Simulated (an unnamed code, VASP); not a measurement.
# Cross-check of HfS2 between VASP and the unnamed code, part 2 of 2

Aim: how closely do two programs agree when they are given the same cell, functional and k mesh? Of the first pair: The cell is taken from a series of runs on this material, whose earlier steps may have relaxed, scaled, displaced or heated it; both programs get it as it stands.

VASP 6.6.1 and the unnamed code.

So far: The starting structure; the unnamed code: relaxation of cell and atoms, PBEsol with D3(BJ); VASP: relaxation of cell and atoms, PBEsol with D3(BJ); Comparison.

## 5. The unnamed code: relaxation, PBE with D3(BJ), spin-orbit coupling

Level of this step: the unnamed code beside VASP: Kohn-Sham DFT, plane waves, PBE with D3(BJ), spin-orbit coupling (unnamed code).

The two programs are compared at the cell with which this relaxation starts, whose forces are those of its first step.

The structure compared here is the start of the unnamed-code relaxation; VASP solves that cell, so the two are compared at the walk's first step.

File input.yaml:

```yaml
crystal:
  lattice:
    - [3.5851056613, 0.0, 0.0]
    - [-1.7925528306, 3.104792578, 0.0]
    - [0.0, 0.0, 5.7378505706]
  atoms:
    - { symbol: Hf, position: [0.0, 0.0, 0.0] }
    - { symbol: S, position: [0.6666666667, 0.3333333333, 0.7474303938] }
    - { symbol: S, position: [0.3333333333, 0.6666666667, 0.2525696062] }
kpoints:
  mp_grid: { grid: [12, 12, 6] }
hamiltonian:
  xc: pbe
  dispersion: d3bj
  pseudopotentials: { kind: paw_fr, paw: { folder: soft_1 } }
scf:
  occupations: { method: fixed }
output:
  forces: true
  stress: true
  eigenvalues: true
basis:
  ecutwfc: 600.0
magnetization:
  noncollinear: true
  spin_orbit: true
relax:
  adjacent_minimum: "off"
  f_tol: 0.001
  max_steps: 60
  cell: { stress_tol: 0.01, fix: [volume] }
```

On the command line:

```console
> dft run input.yaml --threads 8 --pin off --max-ram 15360MiB --backend cpu --events-out ev --progress --plain --runs-dir out
```

Numbers of over 12 decimals in the logs are rounded to 6 here.

Log:

```text
[...]
non-collinear run that drives no moment, with spin-orbit: no starting moment large enough to seed its density (crystal.atoms[].spin), no starting occupations that ask for one, no magnetisation constraint and no magnetic field, so the semilocal B_xc is pinned to zero
Crystal: 3 atoms, lattice volume = 63.868 Å³
[...]
--- Relaxed structure (4 steps of the walk, 4 accepted, 1 SCFs on fresh bases) ---
[...]
cell:  # Å, volume = 63.8681 Å³
    - [3.593967, -2.893879010072067e-11, 0]
    - [-1.796983, 3.112466, 0]
    - [0, 0, 5.709592]
  atoms:
    - { symbol: Hf, position: [0, 0, 0] }
    - { symbol: S, position: [0.666667, 0.333333, 0.744598] }
    - { symbol: S, position: [0.333333, 0.666667, 0.255402] }
[key lines of the parts left out:]
SCF converged after 9 iterations
Magnetization: |M| = 0.0000 μB,  M = (+0.0000, +0.0000, +0.0000) μB
Free energy (F): -17550.663179 eV
Fermi energy:    9.390751 eV
P = ⅓ Tr σ = 0.5308 GPa (5.308 kbar)
```

Wall time 60 s (8 threads of Arm Neoverse V1, shared host); peak memory 1.4 GiB.

## 6. VASP: single point, PBE with D3(BJ), spin-orbit coupling, start cell, pair 2

The same cell, functional and mesh now go to VASP, with its own data sets.

File INCAR:

```
SYSTEM = HfS2
PREC = Accurate
ENCUT = 400
EDIFF = 1E-06
NELM = 200
ISMEAR = 0
SIGMA = 0.01
LREAL = .FALSE.
ALGO = Normal
GGA = PE
IVDW = 12
LNONCOLLINEAR = .TRUE.
MAGMOM = 0 0 0 0 0 0 0 0 0
NBANDS = 34
GGA_COMPAT = .FALSE.
LASPH = .TRUE.
LSORBIT = .TRUE.
LMAXMIX = 4
LORBIT = 11
LWAVE = .FALSE.
LCHARG = .FALSE.
ISIF = 2
EFERMI = MIDGAP
KPAR = 2
```

File POSCAR:

```
HfS2
1.0
    3.5851060000      0.0000000000      0.0000000000
   -1.7925530000      3.1047930000      0.0000000000
    0.0000000000      0.0000000000      5.7378510000
Hf S
1 2
Direct
    0.0000000000      0.0000000000      0.0000000000
    0.6666666667      0.3333333333      0.7474303533
    0.3333333333      0.6666666667      0.2525696467
```

File KPOINTS:

```
Automatic mesh
0
Gamma
12 12 6
0 0 0
```

The projector-augmented-wave data sets are Hf_pv and S (PBE family, release 64).

On the command line:

```console
> mpirun -np 2 vasp_ncl
```

Log:

```text
[banner, memory and clock lines left out]
running    2 mpi-ranks, on    1 nodes
[...]
LDA part: xc-table for (Slater+PW92), standard interpolation
 POSCAR, INCAR and KPOINTS ok, starting setup
[...]
entering main loop
       N       E                     dE             d eps       ncg     rms          rms(c)
DAV:   1     0.967276635415E+02    0.96728E+02   -0.92508E+03  7000   0.950E+02
DAV:   2    -0.184094768138E+02   -0.11514E+03   -0.10982E+03  8734   0.246E+02
DAV:   3    -0.251052813019E+02   -0.66958E+01   -0.66347E+01  8700   0.509E+01
DAV:   4    -0.252243345359E+02   -0.11905E+00   -0.11888E+00  8854   0.799E+00
[...]
DAV:  12    -0.234944316745E+02   -0.14350E-04   -0.23477E-05  8562   0.341E-02    0.697E-02
DAV:  13    -0.234944362595E+02   -0.45849E-05   -0.84628E-06  7622   0.184E-02    0.447E-02
DAV:  14    -0.234944361014E+02    0.15801E-06   -0.72562E-06  8376   0.153E-02
   1 F= -.24535426E+02 E0= -.24535426E+02  d E =0.000000E+00  mag=     0.0000    -0.0000     0.0000
```

From OUTCAR (step 6):

```text
 Edisp (eV)   -1.04099

  Total       0.46506     0.46506     0.41307     0.00000     0.00000     0.00000
  in kB      11.66647    11.66647    10.36210     0.00000     0.00000     0.00000
  external pressure =       11.23 kB  Pullay stress =        0.00 kB

 POSITION                                       TOTAL-FORCE (eV/Angst)
 -----------------------------------------------------------------------------------
      0.00000      0.00000      0.00000         0.000000      0.000000      0.000000
      1.79255      1.03493      4.28864         0.000000      0.000000     -0.138748
     -0.00000      2.06986      1.44921        -0.000000     -0.000000      0.138748
 -----------------------------------------------------------------------------------
    total drift:                                0.000000     -0.000000      0.000000

  FREE ENERGIE OF THE ION-ELECTRON SYSTEM (eV)
  ---------------------------------------------------
  free  energy   TOTEN  =       -24.5354257103 eV

  energy  without entropy=      -24.5354257103  energy(sigma->0) =      -24.53542571

 magnetization (x)
# of ion       s       p       d       tot
------------------------------------------
    1        0.000   0.000   0.000   0.000
    2       -0.000   0.000   0.000   0.000
    3       -0.000   0.000   0.000  -0.000
--------------------------------------------------
tot         -0.000   0.000   0.000   0.000

 magnetization (y)
# of ion       s       p       d       tot
------------------------------------------
    1        0.000   0.000   0.000   0.000
    2        0.000   0.000   0.000   0.000
    3        0.000   0.000   0.000   0.000
--------------------------------------------------
tot          0.000   0.000   0.000   0.000

 magnetization (z)
# of ion       s       p       d       tot
------------------------------------------
    1        0.000   0.000  -0.000  -0.000
    2        0.000   0.000   0.000   0.000
    3        0.000   0.000   0.000   0.000
--------------------------------------------------
tot          0.000   0.000  -0.000  -0.000

[... 3 further parts left out ...]
[key lines of the parts left out:]
E-fermi :   4.2975
```

The run ends at a pressure of 1.12 GPa, with forces up to 0.14 eV/Å.

## 7. Comparison

What differs besides the data sets and the points named for the pairs above, as far as they apply: spin-orbit coupling enters by fully relativistic files in the unnamed code and inside the spheres in VASP; fixed occupations in the unnamed code, narrow Gaussian smearing in VASP; the data sets hold 38 valence electrons in the unnamed code (on its PAW fully relativistic soft_1 files) and 22 in VASP; the cutoff is 600 eV in the unnamed code and 400 eV in VASP. Total energies have different zeros and are not compared.

Forces (eV/Å; atoms numbered as in POSCAR):

| atom | unnamed code x, y, z | VASP x, y, z |
| --- | --- | --- |
| Hf1 | 0.000, 0.000, 0.000 | 0.000, 0.000, 0.000 |
| S2 | 0.000, 0.000, -0.186 | 0.000, 0.000, -0.139 |
| S3 | 0.000, 0.000, 0.186 | 0.000, 0.000, 0.139 |

The forces differ by 22 meV/Å r.m.s., which is 33.8 % of the r.m.s. force of 0.065 eV/Å (both taken over all components).

## 8. The unnamed code: relaxation, PBE with D3(BJ), spin-orbit coupling

The two programs are compared at the cell with which this relaxation starts, whose forces are those of its first step. The cell compared in this pair holds 65.81 Å³, against 63.87 Å³ for the pair before.

The structure compared here is the start of the unnamed-code relaxation; VASP solves that cell, so the two are compared at the walk's first step.

input.yaml: that of step 5 with these lines changed.

```diff
@@ -2,5 +2,5 @@
   lattice:
-    - [3.5851056613, 0.0, 0.0]
-    - [-1.7925528306, 3.104792578, 0.0]
-    - [0.0, 0.0, 5.7378505706]
+    - [3.6211392884, 0.0, 0.0]
+    - [-1.8105696442, 3.1359986145, 0.0]
+    - [0.0, 0.0, 5.7955212747]
   atoms:
```

On the command line:

```console
> dft run input.yaml --threads 8 --pin off --max-ram 15360MiB --backend cpu --events-out ev --progress --plain --runs-dir out
```

Log:

```text
[...]
Crystal: 3 atoms, lattice volume = 65.813 Å³
Basis set: ecut = 600 eV, 2189 PW (Γ), exchange–correlation on 60×60×96 points (8 copies of the dense FFT grid, shifted against one another)
Bands: 46, of which v1, the nominal top of the filled ones, is band 38 counted from 1 (37 counted from 0)
Symmetry: 12 space group operations + 12 with time reversal
[...]
cell:  # Å, volume = 65.8133 Å³
    - [3.611154, 0, 1.2836628747811375e-18]
    - [-1.805577, 3.127351, -3.209157186952747e-19]
    - [2.0544626725752895e-18, 5.930722885257086e-19, 5.827617]
  atoms:
    - { symbol: Hf, position: [0, 0, 0] }
    - { symbol: S, position: [0.666667, 0.333333, 0.750319] }
    - { symbol: S, position: [0.333333, 0.666667, 0.249681] }
[key lines of the parts left out:]
SCF converged after 10 iterations
Magnetization: |M| = 0.0000 μB,  M = (+0.0000, +0.0000, +0.0000) μB
Free energy (F): -17550.663346 eV
Fermi energy:    8.823710 eV
P = ⅓ Tr σ = -0.4419 GPa (-4.419 kbar)
```

Run time: 81 s. Hardware: 8 threads of Arm Neoverse V1, shared host; peak memory 1.4 GiB.

## 9. VASP: single point, PBE with D3(BJ), spin-orbit coupling, start cell, pair 3

The same cell, functional and mesh now go to VASP, with its own data sets.

INCAR is that of step 6.

File POSCAR:

```
HfS2
1.0
    3.6211390000      0.0000000000      0.0000000000
   -1.8105700000      3.1359990000      0.0000000000
    0.0000000000      0.0000000000      5.7955210000
Hf S
1 2
Direct
    0.0000000000      0.0000000000      0.0000000000
    0.6666668508      0.3333333333      0.7474304726
    0.3333334254      0.6666666667      0.2525696999
```

KPOINTS is that of step 6.

On the command line:

```console
> mpirun -np 2 vasp_ncl
```

Log:

```text
[... set-up lines as in an earlier step ...]
 entering main loop
       N       E                     dE             d eps       ncg     rms          rms(c)
DAV:   1     0.952692804287E+02    0.95269E+02   -0.92473E+03  7048   0.947E+02
DAV:   2    -0.185626613488E+02   -0.11383E+03   -0.10849E+03  8682   0.244E+02
DAV:   3    -0.252190617847E+02   -0.66564E+01   -0.65968E+01  8684   0.507E+01
DAV:   4    -0.253398084280E+02   -0.12075E+00   -0.12056E+00  9092   0.800E+00
[...]
DAV:  12    -0.235230370704E+02   -0.14623E-04   -0.26311E-05  8684   0.355E-02    0.677E-02
DAV:  13    -0.235230419558E+02   -0.48854E-05   -0.85417E-06  7762   0.188E-02    0.471E-02
DAV:  14    -0.235230415513E+02    0.40445E-06   -0.83886E-06  8260   0.164E-02
   1 F= -.24530926E+02 E0= -.24530926E+02  d E =0.000000E+00  mag=    -0.0000     0.0000    -0.0000
```

From OUTCAR (step 9):

```text
 Edisp (eV)   -1.00788

  Total      -0.82724    -0.82724    -0.73723     0.00000     0.00000    -0.00000
  in kB     -20.13858   -20.13858   -17.94743     0.00000     0.00000    -0.00000
  external pressure =      -19.41 kB  Pullay stress =        0.00 kB

 POSITION                                       TOTAL-FORCE (eV/Angst)
 -----------------------------------------------------------------------------------
      0.00000      0.00000      0.00000        -0.000000      0.000000      0.000000
      1.81057      1.04533      4.33175         0.000000      0.000000      0.223976
     -0.00000      2.09067      1.46377        -0.000000     -0.000000     -0.223976
 -----------------------------------------------------------------------------------
    total drift:                               -0.000524     -0.000000     -0.000524

  FREE ENERGIE OF THE ION-ELECTRON SYSTEM (eV)
  ---------------------------------------------------
  free  energy   TOTEN  =       -24.5309261365 eV

  energy  without entropy=      -24.5309261365  energy(sigma->0) =      -24.53092614

 magnetization (x)
# of ion       s       p       d       tot
------------------------------------------
    1       -0.000   0.000   0.000  -0.000
    2       -0.000  -0.000   0.000  -0.000
    3       -0.000  -0.000   0.000  -0.000
--------------------------------------------------
tot         -0.000  -0.000   0.000  -0.000

 magnetization (y)
# of ion       s       p       d       tot
------------------------------------------
    1       -0.000   0.000   0.000   0.000
    2       -0.000   0.000   0.000  -0.000
    3        0.000   0.000   0.000   0.000
--------------------------------------------------
tot         -0.000   0.000   0.000  -0.000

 magnetization (z)
# of ion       s       p       d       tot
------------------------------------------
    1        0.000   0.000   0.000   0.000
    2        0.000   0.000   0.000   0.000
    3        0.000   0.000   0.000   0.000
--------------------------------------------------
tot          0.000   0.000   0.000   0.000

[... 1 part as in an earlier step ...]

[... 2 further parts left out ...]
[key lines of the parts left out:]
E-fermi :   4.0396
```

The run ends at a pressure of -1.94 GPa, with forces up to 0.22 eV/Å.

## 10. Differences

What differs besides the data sets and the points named for the pairs above, as far as they apply: the data sets hold 38 valence electrons in the unnamed code (on its PAW fully relativistic soft_1 files) and 22 in VASP. Total energies have different zeros and are not compared.

Forces (eV/Å; atoms numbered as in POSCAR):

| atom | unnamed code x, y, z | VASP x, y, z |
| --- | --- | --- |
| Hf1 | 0.000, 0.000, 0.000 | 0.000, 0.000, 0.000 |
| S2 | 0.000, 0.000, 0.177 | 0.000, 0.000, 0.224 |
| S3 | 0.000, 0.000, -0.177 | 0.000, 0.000, -0.224 |

The forces differ by 22 meV/Å r.m.s., which is 21.2 % of the r.m.s. force of 0.106 eV/Å (both taken over all components).

## 11. Results

| Item | Value |
| --- | --- |
| difference in volume (relaxation of cell and atoms, PBEsol with D3(BJ)) | 0.35 % |
| r.m.s. force difference (single point, PBE with D3(BJ), spin-orbit coupling, start cell, pair 2) | 22 meV/Å |
| r.m.s. force difference (single point, PBE with D3(BJ), spin-orbit coupling, start cell, pair 3) | 22 meV/Å |

What this shows: The r.m.s. force difference is 22 meV/Å (single point, PBE with D3(BJ), spin-orbit coupling, start cell, pair 3), beyond the 12 meV/Å picked in this series as the mark of a large difference. The data sets hold unlike numbers of valence electrons (38 in the unnamed code and 22 in VASP), so part of the differences may come from the potentials. What causes the difference of the single point, PBE with D3(BJ), spin-orbit coupling, start cell, pair 2 pair stays open here. What causes the difference of the single point, PBE with D3(BJ), spin-orbit coupling, start cell, pair 3 pair stays open here. 2 further pairs of this series are not shown here. How closely two codes agree says nothing of how well the functional describes the real material.

[Lines on the potential files, build, host, timing and source positions are cut from VASP's logs without a mark.]

[Logs are printed without paths, hosts, clocks, repeated set-up lines and the standing remarks that a program may print on its own settings, such as how far it seeks lower states.]

[Hosts, paths, dates, database ids (printed as entryN), source tags and the programs' standing remarks are cut or masked in the printed files.]

[VASP runs that did not converge can be left out without a line of their own.]
